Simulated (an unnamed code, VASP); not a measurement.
## Cross-check of Al36Ga12N49 (start site: N_i (6-fold void)) between VASP and the unnamed code

One calculation is typed for both programs; each brings its own data sets. How far apart do they land? The structure shown is the start of the unnamed-code relaxation below; VASP solves that cell, so the two are compared at the walk's first step.

Program: the unnamed code. Level of theory: plane waves, with VASP 6.6.1 beside it; PBEsol. Results are calculated unless marked as measured.

## Step 1: Set-up

The cell holds 97 atoms: 36 Al, 12 Ga and 49 N. Its edges and angles: a = 10.087 Å, b = 9.390 Å, c = 10.836 Å, α = 90.0°, β = 90.0°, γ = 90.0°. It derives from Al3GaN4 (Al3GaN4 (Pm)). Nearest the centre at fractional (0.409, 0.288, 0.022): N97 at 0.05 Å, N60 at 1.84 Å, Al23 at 1.86 Å, N55 at 1.87 Å, Al27 at 1.89 Å, Al1 at 2.03 Å, N74 at 2.06 Å, Al29 at 2.45 Å. The cell carries charge −3.

## Step 2: unnamed code: relaxation, PBEsol

The unnamed code runs on its default PAW (the set named soft_2) files.

The two programs are compared at the cell with which this relaxation starts, whose forces are those of its first step.

Input file input.yaml:

```yaml
crystal:
  lattice:
    - [5.04346018, 0.0, 0.00012639]
    - [0.0, 3.13005226, 0.0]
    - [-0.00322408, 0.0, 5.41800952]
  atoms:
    - { symbol: Al, position: [0.50022857, 0.5, 0.16733093] }
    - { symbol: Al, position: [0.00091951, 0.5, 0.83480524] }
    - { symbol: Al, position: [0.00108727, 0.0, 0.33169215] }
    - { symbol: Ga, position: [0.49941951, 0.0, 0.66620202] }
    - { symbol: "N", position: [0.11117457, 0.0, 0.66632662] }
    - { symbol: "N", position: [0.12245535, 0.5, 0.16715505] }
    - { symbol: "N", position: [0.6251239, 0.5, 0.84019356] }
    - { symbol: "N", position: [0.62319033, 0.0, 0.32629544] }
  supercell: [2, 3, 2]
  defects:
    - { interstitial: { symbol: "N", position: [0.408744, 0.288057, 0.022429] } }
total_charge: -3
basis:
  ecutwfc: 420
  xc_grid: 2
hamiltonian:
  xc: pbesol
kpoints:
  mp_grid: { grid: [1, 1, 1], shift: [0.25, 0.25, 0.25] }
scf:
  occupations: { method: fixed }
  max_iter: 100
output:
  forces: true
  charged_corrections: { epsilon: [4.99, 4.79, 4.8], static_epsilon: [9.98, 8.63, 8.67] }
relax:
  f_tol: 0.02
  max_steps: 80
  random_displacement: { amplitude: 0.05, seed: 6006 }
checkpoint:
  write: "../qm3.relax.run"
  compress: false
  write_wavefunctions: true
  write_every: 100000
```

The run is started by

```bash
$ dft run input.yaml --threads 4 --pin off --max-ram 14131MiB --backend cpu --events-out ev --progress --plain --runs-dir out
```

Numbers of over 12 decimals in the logs are rounded to 6 here.

What it wrote:

```text
Engine: dft, x86_64-unknown-linux-gnu
Pseudopotentials: kind: paw
Pseudopotential: Al, paw, valence charge 3, recommended cutoff 420 eV (normal), Al.paw
Pseudopotential: Ga, paw, valence charge 13, recommended cutoff 420 eV (normal), Ga.paw
Pseudopotential: N, paw, valence charge 5, recommended cutoff 420 eV (normal), N.paw
Functional definition: PBEsol
  exchange = pbesol_x
  correlation = pbesol_c
Crystal: 97 atoms, lattice volume = 1026.364 Å³
Basis set: ecut = 420 eV, 20007 PW (Γ), exchange–correlation on 144×128×150 points (8 copies of the dense FFT grid, shifted against one another)
Bands: 353, of which v1, the nominal top of the filled ones, is band 256 counted from 1 (255 counted from 0)
Symmetry: 1 space group operations
k-points: 1
Non-local potential: Al, projectors of the file, l = 0: 2, l = 1: 2, l = 2: 1
Non-local potential: Ga, projectors of the file, l = 0: 2, l = 1: 2, l = 2: 3, l = 3: 1
Non-local potential: N, projectors of the file, l = 0: 2, l = 1: 2, l = 2: 1
PAW form: soft (Blöchl's): semilocal exchange-correlation on the pseudo side does not see the compensation charge
PAW frozen core: Al, regenerated for the run's functional, and the local potential with it (the file was generated under x = pbe(κ = 0.804, μ = 0.219515), c = pbe(β = 0.066725))
PAW frozen core: Ga, regenerated for the run's functional, and the local potential with it (the file was generated under x = pbe(κ = 0.804, μ = 0.219515), c = pbe(β = 0.066725))
PAW frozen core: N, regenerated for the run's functional, and the local potential with it (the file was generated under x = pbe(κ = 0.804, μ = 0.219515), c = pbe(β = 0.066725))
PAW one-centre angular grid: Al, 110 points (default); XC on 64 Gauss nodes
PAW one-centre angular grid: Ga, 590 points (default); XC on 64 Gauss nodes
PAW one-centre angular grid: N, 110 points (default); XC on 64 Gauss nodes
Initial density: superposition of atomic densities (neutral atoms scaled as one to the charged cell's electrons: chi_scale 0, normalization atom), corrected by the library's trained network
Initial wavefunctions: pseudopotential atomic-orbital guess
Functional: x = pbesol(κ = 0.804, μ = 0.123457), c = pbesol(β = 0.046)
SCF iter   1: F=—  HF=-82426.594471 eV  |F-HF|=—  |Δ(HF+E_count)|=         —  Δρ=3.42e-2  dr2=2.30e1  ethr=1.77e-3  ⟨swp⟩=5.0  Hψ=1174  notcnv=0  defer=95
preconditioner: auto → Resta (q_TF=auto, 2.430 Å⁻¹)  ε∞=4.4  [insulator: Δε(μ)=1.876 eV  Ē_g=14.316 eV  n_scr=252 (ndim 8)  ℏωp=26.2 eV  f_vac=0.000  ε∞_Penn≈4.4]
SCF iter   2: F=—  HF=-82424.093029 eV  |F-HF|=—  |Δ(HF+E_count)|=    2.50e0  Δρ=3.61e-2  dr2=2.75e1  ethr=1.77e-3  ⟨swp⟩=4.0  Hψ=790  notcnv=0  defer=93
SCF iter   3: F=—  HF=-82422.783925 eV  |F-HF|=—  |Δ(HF+E_count)|=    1.31e0  Δρ=1.43e-2  dr2=6.37e0  ethr=1.77e-3  ⟨swp⟩=2.0  Hψ=617  notcnv=0  defer=95
SCF iter   4: F=—  HF=-82422.031392 eV  |F-HF|=—  |Δ(HF+E_count)|=   7.53e-1  Δρ=6.62e-3  dr2=1.43e0  ethr=1.24e-3  ⟨swp⟩=2.0  Hψ=362  notcnv=0  defer=93
SCF iter   5: F=—  HF=-82422.039921 eV  |F-HF|=—  |Δ(HF+E_count)|=   8.53e-3  Δρ=1.80e-2  dr2=6.63e0  ethr=2.79e-4  ⟨swp⟩=2.0  Hψ=367  notcnv=0  defer=95  recentre
SCF iter   6: F=—  HF=-82421.877293 eV  |F-HF|=—  |Δ(HF+E_count)|=   1.63e-1  Δρ=3.73e-3  dr2=1.97e-1  ethr=2.79e-4  ⟨swp⟩=2.0  Hψ=409  notcnv=0  defer=95
SCF iter   7: F=—  HF=-82421.875024 eV  |F-HF|=—  |Δ(HF+E_count)|=   2.27e-3  Δρ=3.54e-3  dr2=2.53e-1  ethr=3.85e-5  ⟨swp⟩=2.0  Hψ=362  notcnv=0  defer=95
SCF iter   8: F=—  HF=-82421.861219 eV  |F-HF|=—  |Δ(HF+E_count)|=   1.38e-2  Δρ=1.12e-3  dr2=2.47e-2  ethr=3.85e-5  ⟨swp⟩=2.0  Hψ=265  notcnv=0  defer=95
SCF iter   9: F=—  HF=-82421.860104 eV  |F-HF|=—  |Δ(HF+E_count)|=   1.11e-3  Δρ=2.16e-4  dr2=8.09e-4  ethr=4.83e-6  ⟨swp⟩=2.0  Hψ=264  notcnv=0  defer=95
SCF iter  10: F=—  HF=-82421.859316 eV  |F-HF|=—  |Δ(HF+E_count)|=   7.88e-4  Δρ=1.43e-4  dr2=3.54e-4  ethr=1.58e-7  ⟨swp⟩=2.0  Hψ=501  notcnv=0  defer=94
SCF iter  11: F=—  HF=-82421.859285 eV  |F-HF|=—  |Δ(HF+E_count)|=   3.07e-5  Δρ=5.41e-5  dr2=3.57e-5  ethr=6.92e-8  ⟨swp⟩=2.0  Hψ=410  notcnv=0  defer=94
SCF iter  12: F=-82421.859280 eV  HF=-82421.859281 eV  |F-HF|=6.25e-7  |Δ(HF+E_count)|=   4.69e-6  Δρ=1.22e-5  dr2=1.56e-6  ethr=1.95e-9  ⟨swp⟩=4.0  Hψ=874  notcnv=0
SCF 1 converged in 12 iterations: F = -82421.859280 eV  dr2 = 1.56e-6
  greatest PAW one-centre occupation: 0.996 electrons in one spin orbital (limit 2), on the Ga atom at site 75 (counted from 0), in its partial waves of l = 2
relax step   1: F+E_penalty+E_count = -82421.85928013 eV  Δ(F+E_penalty+E_count) = +0.000e0 eV  max|allowed force component| = 5.002e0 eV/Å  Δτ_max = 0.0000 Å  (12 SCF iters, dr2 threshold 1.00e-5 eV, accepted)
Initial density: handed on by an earlier stage of this run
Initial wavefunctions: those handed on with the density
[...]
--- Relaxed structure (8 steps of the walk, 8 accepted, 0 SCFs on fresh bases) ---
  F+E_penalty+E_count = -82431.01965797 eV   max|allowed force component| = 7.395e-3 eV/Å
  atoms:
    - { symbol: Al, position: [0.265859, 0.184892, 0.077594] }
    - { symbol: Al, position: [-0.00227595, 0.164411, 0.420310] }
    - { symbol: Al, position: [0.00760179, 0.00152178, 0.164536] }
    - { symbol: Ga, position: [0.252838, 0.00375264, 0.328969] }
    - { symbol: N, position: [0.057510, 0.000556452, 0.333568] }
    - { symbol: N, position: [0.067679, 0.167477, 0.083295] }
    - { symbol: N, position: [0.313217, 0.161053, 0.428819] }
    - { symbol: N, position: [0.315140, 0.00309978, 0.159916] }
    - { symbol: Al, position: [0.250496, 0.163483, 0.589569] }
    - { symbol: Al, position: [0.00742642, 0.165615, 0.917789] }
    - { symbol: Al, position: [-0.00360164, -0.0021661, 0.665820] }
    - { symbol: Ga, position: [0.242527, -0.013691, 0.825414] }
    - { symbol: N, position: [0.048897, -0.00545036, 0.830978] }
    - { symbol: N, position: [0.060681, 0.164176, 0.585912] }
    - { symbol: N, position: [0.297854, 0.145227, 0.903702] }
    - { symbol: N, position: [0.311161, -0.00668642, 0.658743] }
    - { symbol: Al, position: [0.265872, 0.480414, 0.077526] }
    - { symbol: Al, position: [-0.00228669, 0.501048, 0.420315] }
    - { symbol: Al, position: [0.011390, 0.332692, 0.168908] }
    - { symbol: Ga, position: [0.241411, 0.332749, 0.357429] }
    - { symbol: N, position: [0.048139, 0.332726, 0.342726] }
    - { symbol: N, position: [0.067667, 0.497909, 0.083298] }
    - { symbol: N, position: [0.313214, 0.504546, 0.428867] }
    - { symbol: N, position: [0.294235, 0.332663, 0.199742] }
    - { symbol: Al, position: [0.250487, 0.501904, 0.589619] }
    - { symbol: Al, position: [0.00744888, 0.499796, 0.917780] }
    - { symbol: Al, position: [0.00199909, 0.332692, 0.667408] }
    - { symbol: Ga, position: [0.255682, 0.332713, 0.839870] }
    - { symbol: N, position: [0.056786, 0.332686, 0.832551] }
    - { symbol: N, position: [0.060667, 0.501208, 0.585919] }
    - { symbol: N, position: [0.297695, 0.520359, 0.903563] }
    - { symbol: N, position: [0.312266, 0.332678, 0.663682] }
    - { symbol: Al, position: [0.254582, 0.832646, 0.082019] }
    - { symbol: Al, position: [0.00125757, 0.832712, 0.415147] }
    - { symbol: Al, position: [0.00761497, 0.663855, 0.164560] }
    - { symbol: Ga, position: [0.252848, 0.661686, 0.328964] }
    - { symbol: N, position: [0.057538, 0.664877, 0.333576] }
    - { symbol: N, position: [0.064693, 0.832681, 0.082736] }
    - { symbol: N, position: [0.311978, 0.832805, 0.414014] }
    - { symbol: N, position: [0.315204, 0.662248, 0.159984] }
    - { symbol: Al, position: [0.249202, 0.832691, 0.576261] }
    - { symbol: Al, position: [-0.00459266, 0.832705, 0.918442] }
    - { symbol: Al, position: [-0.00363867, 0.667555, 0.665810] }
    - { symbol: Ga, position: [0.242418, 0.679179, 0.825346] }
    - { symbol: N, position: [0.048814, 0.670886, 0.830956] }
    - { symbol: N, position: [0.059313, 0.832695, 0.581509] }
    - { symbol: N, position: [0.313788, 0.832703, 0.919363] }
    - { symbol: N, position: [0.311143, 0.672107, 0.658772] }
    - { symbol: Al, position: [0.756454, 0.165803, 0.085299] }
    - { symbol: Al, position: [0.500190, 0.167005, 0.417263] }
    - { symbol: Al, position: [0.503950, -0.000122035, 0.166106] }
    - { symbol: Ga, position: [0.750147, -0.000899886, 0.332364] }
[...]
- { symbol: Al, position: [0.748400, 0.166305, 0.584700] }
    - { symbol: Al, position: [0.487050, 0.182986, 0.927259] }
    - { symbol: Al, position: [0.499562, 0.000129726, 0.669682] }
    - { symbol: Ga, position: [0.745320, 0.00238967, 0.836481] }
[...]
- { symbol: Ga, position: [0.748906, 0.332672, 0.331267] }
[...]
- { symbol: Al, position: [0.486946, 0.482509, 0.927235] }
    - { symbol: Al, position: [0.501659, 0.332707, 0.666214] }
    - { symbol: Ga, position: [0.753518, 0.332636, 0.834175] }
[...]
- { symbol: Al, position: [0.751741, 0.832633, 0.085674] }
    - { symbol: Al, position: [0.499548, 0.832749, 0.418709] }
    - { symbol: Al, position: [0.503994, 0.665533, 0.166087] }
    - { symbol: Ga, position: [0.750112, 0.666230, 0.332353] }
[...]
- { symbol: N, position: [0.563422, 0.832747, 0.085418] }
    - { symbol: N, position: [0.813220, 0.832712, 0.420987] }
    - { symbol: N, position: [0.818806, 0.667690, 0.164781] }
    - { symbol: Al, position: [0.747762, 0.832642, 0.584386] }
    - { symbol: Al, position: [0.501128, 0.832710, 0.917964] }
    - { symbol: Al, position: [0.499551, 0.665281, 0.669689] }
    - { symbol: Ga, position: [0.745282, 0.662841, 0.836529] }
    - { symbol: N, position: [0.553197, 0.662003, 0.836629] }
    - { symbol: N, position: [0.560027, 0.832695, 0.585209] }
    - { symbol: N, position: [0.808856, 0.832693, 0.921433] }
    - { symbol: N, position: [0.808440, 0.666173, 0.663879] }
    - { symbol: N, position: [0.393500, 0.332757, 0.011814] }
```

It took 76 s on 4 threads of Intel Xeon Platinum 8488C (Sapphire Rapids), shared host; peak memory 2.3 GiB.

The column dr2 measures how far the density is from self-consistency, as an energy; F and HF (Harris–Foulkes) agree once it is small.

## Step 3: VASP: single point, PBEsol, start cell, pair 1

The same cell, functional and mesh now go to VASP, with its own data sets.

Lines of VASP's logs that name or quote its potential files are left out.

Input file INCAR:

```
SYSTEM = Al36Ga12N49
PREC = Accurate
ENCUT = 520
EDIFF = 1E-06
NELM = 120
ISMEAR = 0
SIGMA = 0.01
LREAL = Auto
ALGO = Normal
GGA = PS
NELECT = 512
NBANDS = 328
LORBIT = 11
LWAVE = .FALSE.
LCHARG = .FALSE.
ISIF = 2
ISYM = 0
LASPH = .TRUE.
GGA_COMPAT = .FALSE.
EFERMI = MIDGAP
NCORE = 2
```

Input file POSCAR:

```
Al36Ga12N49
1.0
   10.0869203595      0.0000000000      0.0002527838
    0.0000000000      9.3901567821      0.0000000000
   -0.0064481587      0.0000000000     10.8360190400
Al Ga N
36 12 49
Direct
    0.2541278420      0.1696141009      0.0845672896
    0.0049252927      0.1689615026      0.4176440387
[... 2 atom lines left out ...]
    0.0039198144      0.1645480513      0.9146574007
[... 1 atom line left out ...]
    0.2499031034      0.4950040886      0.0852494652
[... 1 atom line left out ...]
    0.0006681997      0.3336950674      0.1704482822
[... 1 atom line left out ...]
    0.9981669766      0.5006717256      0.9133520739
[... 1 atom line left out ...]
    0.2474801287      0.8378146587      0.0841090660
[... 5 atom lines left out ...]
    0.7493438856      0.1647588039      0.0794173187
    0.4964186723      0.1673096665      0.4147869708
    0.5049470924      0.0020655672      0.1647147676
[... 1 atom line left out ...]
    0.5046179663      0.1682222179      0.9195241725
[... 1 atom line left out ...]
    0.7484475774      0.5044991378      0.0817453164
[... 1 atom line left out ...]
    0.5050401752      0.3353369995      0.1667182687
[... 1 atom line left out ...]
    0.5039955835      0.4970459076      0.9193805918
    0.5002140983      0.3341978279      0.6703885926
[... 2 atom lines left out ...]
    0.5014937566      0.6620031107      0.1678902763
[... 1 atom line left out ...]
    0.4973878799      0.8316546977      0.9207173992
[... 1 atom line left out ...]
    0.2499676905      0.9978998221      0.3373344767
    0.2528034163      0.0013707971      0.8365065678
    0.2478238899      0.3293324139      0.3306122240
    0.2472377268      0.3311425008      0.8295795226
[... 1 atom line left out ...]
    0.2457341115      0.6684946956      0.8308436751
[... 3 atom lines left out ...]
    0.7451901909      0.3355149518      0.8329677712
[... 3 atom lines left out ...]
    0.0618602093      0.1687647008      0.0877777493
    0.3149826149      0.1624323252      0.4217563074
    0.3148347743      0.9976466847      0.1659846119
[... 2 atom lines left out ...]
    0.3092213517      0.1651275943      0.9232323049
[... 2 atom lines left out ...]
    0.0579009388      0.5033956418      0.0853202048
[... 1 atom line left out ...]
    0.3091622700      0.3303385739      0.1600760244
    0.0591421107      0.3361685085      0.8352400468
[... 1 atom line left out ...]
    0.3161917612      0.5032334507      0.9215209050
    0.3119989026      0.3289849224      0.6657842797
[... 3 atom lines left out ...]
    0.3067473655      0.6655635412      0.1630303945
[... 2 atom lines left out ...]
    0.3141603154      0.8331542467      0.9244626231
[... 1 atom line left out ...]
    0.5519882395      0.9970519129      0.3350431051
    0.5659442146      0.1661666611      0.0822282552
[... 2 atom lines left out ...]
    0.5598272736      0.0016716441      0.8312642726
[... 1 atom line left out ...]
    0.8158278238      0.1669016861      0.9235636939
[... 1 atom line left out ...]
    0.5551043405      0.3311515529      0.3373481225
    0.5567682942      0.5020167511      0.0825726916
[... 1 atom line left out ...]
    0.8083856591      0.3341338247      0.1596987461
    0.5572742651      0.3365911851      0.8298695394
[... 1 atom line left out ...]
    0.8121696335      0.4947111223      0.9197061817
[... 2 atom lines left out ...]
    0.5572498497      0.8302819837      0.0843426108
[... 2 atom lines left out ...]
    0.5534200064      0.6646110544      0.8369102224
[... 3 atom lines left out ...]
    0.4110951779      0.2923659385      0.0208306280
```

Input file KPOINTS:

```
Points of the shifted mesh
1
Reciprocal
 0.2500000000  0.2500000000  0.2500000000 1
```

PAW data sets: Al, Ga_d and N (PBE family, release 64).

The run is started by

```bash
$ mpirun -np 8 vasp_std
```

What it wrote:

```text
[banner, memory and clock lines left out]
running    8 mpi-ranks, on    1 nodes
[...]
|                                                                             |
|               ----> ADVICE to this user running VASP <----                  |
|                                                                             |
|     You enforced a specific xc type in the INCAR file but a different       |
|     [... a line on the potential file left out ...]
|     I HOPE YOU KNOW WHAT YOU ARE DOING!                                     |
|                                                                             |

 LDA part: xc-table for (Slater+PW92), standard interpolation
 POSCAR, INCAR and KPOINTS ok, starting setup
[...]
entering main loop
       N       E                     dE             d eps       ncg     rms          rms(c)
DAV:   1     0.736492119810E+04    0.73649E+04   -0.18559E+05   656   0.197E+03
DAV:   2     0.140301158088E+04   -0.59619E+04   -0.55634E+04   664   0.577E+02
DAV:   3    -0.561846752791E+03   -0.19649E+04   -0.18088E+04   936   0.247E+02
DAV:   4    -0.792545624219E+03   -0.23070E+03   -0.22736E+03   920   0.913E+01
DAV:   5    -0.804062873417E+03   -0.11517E+02   -0.11429E+02   984   0.238E+01BRMIX: very serious problems
 the old and the new charge density differ
 old charge density:   509.00000 new  512.00000
    0.575E+01
DAV:   6    -0.691300448298E+03    0.11276E+03   -0.39853E+02  1184   0.632E+01    0.221E+01
DAV:   7    -0.695087988044E+03   -0.37875E+01   -0.49699E+01   760   0.187E+01    0.161E+01
DAV:   8    -0.691015453531E+03    0.40725E+01   -0.88440E+00   856   0.123E+01    0.113E+01
DAV:   9    -0.699489050211E+03   -0.84736E+01   -0.25465E+01   840   0.160E+01    0.192E+01
[...]
DAV:  23    -0.690268104584E+03    0.38757E-05   -0.25483E-04   840   0.516E-02    0.501E-02
DAV:  24    -0.690268095001E+03    0.95823E-05   -0.87521E-05   976   0.306E-02    0.164E-02
DAV:  25    -0.690268095702E+03   -0.70053E-06   -0.89878E-06   736   0.202E-02
   1 F= -.69026810E+03 E0= -.69026810E+03  d E =-.203067E-14
```

Hardware: 8 MPI ranks of AMD EPYC 9R45 (Zen 5), shared host.

OUTCAR, selected parts (step 3):

```text
  FREE ENERGIE OF THE ION-ELECTRON SYSTEM (eV)
  ---------------------------------------------------
  free  energy   TOTEN  =      -690.2680957020 eV

  energy  without entropy=     -690.2680957020  energy(sigma->0) =     -690.26809570
```

The run ends at a pressure of 9.15 GPa, with forces up to 5.6 eV/Å.

## Step 4: Comparison

Known differences besides the potentials themselves: fixed occupations in the unnamed code, narrow Gaussian smearing in VASP; the cutoff is 420 eV in the unnamed code and 520 eV in VASP (PREC = Accurate, projectors in real space); the unnamed code makes its cores anew for this functional, VASP keeps those of its PBE data sets. Total energies have different zeros and are not compared.

Forces on 8 of the 97 atoms, those with the largest forces and the largest differences (eV/Å; atoms numbered as in POSCAR):

| atom | unnamed code x, y, z | VASP x, y, z |
| --- | --- | --- |
| Al23 | -1.616, 1.273, 0.447 | -1.605, 1.259, 0.421 |
| Al29 | -2.211, -1.684, 0.837 | -2.217, -1.689, 0.839 |
| N55 | -2.106, -2.485, -3.826 | -2.116, -2.503, -3.852 |
| N60 | -1.873, 1.779, 5.002 | -1.870, 1.786, 5.016 |
| N63 | -1.776, 0.853, -1.587 | -1.782, 0.855, -1.589 |
| N74 | 3.539, -3.213, 2.188 | 3.535, -3.219, 2.196 |
| N82 | 2.482, 1.299, 1.325 | 2.497, 1.300, 1.327 |
| N97 | 1.804, 3.187, -1.076 | 1.780, 3.219, -1.066 |

The forces differ by 7.8 meV/Å r.m.s., which is 0.8 % of the r.m.s. force of 0.944 eV/Å (both taken over all components). The cell carries a charge of -3 e against a uniform background, so its pressure also hangs on how the neutralising background is counted, and in a defect's cell a gap may be the spacing between its levels.

(Part 1 of 2 ends here.)

[Lines on the potential files, build, host, timing and source positions are cut from VASP's logs without a mark.]

[Logs are printed without paths, hosts, clocks, repeated set-up lines and the standing remarks that a program may print on its own settings, such as how far it seeks lower states.]

[Hosts, paths, dates, database ids (printed as entryN), source tags and the programs' standing remarks are cut or masked in the printed files.]

[VASP runs that did not converge can be left out without a line of their own.]
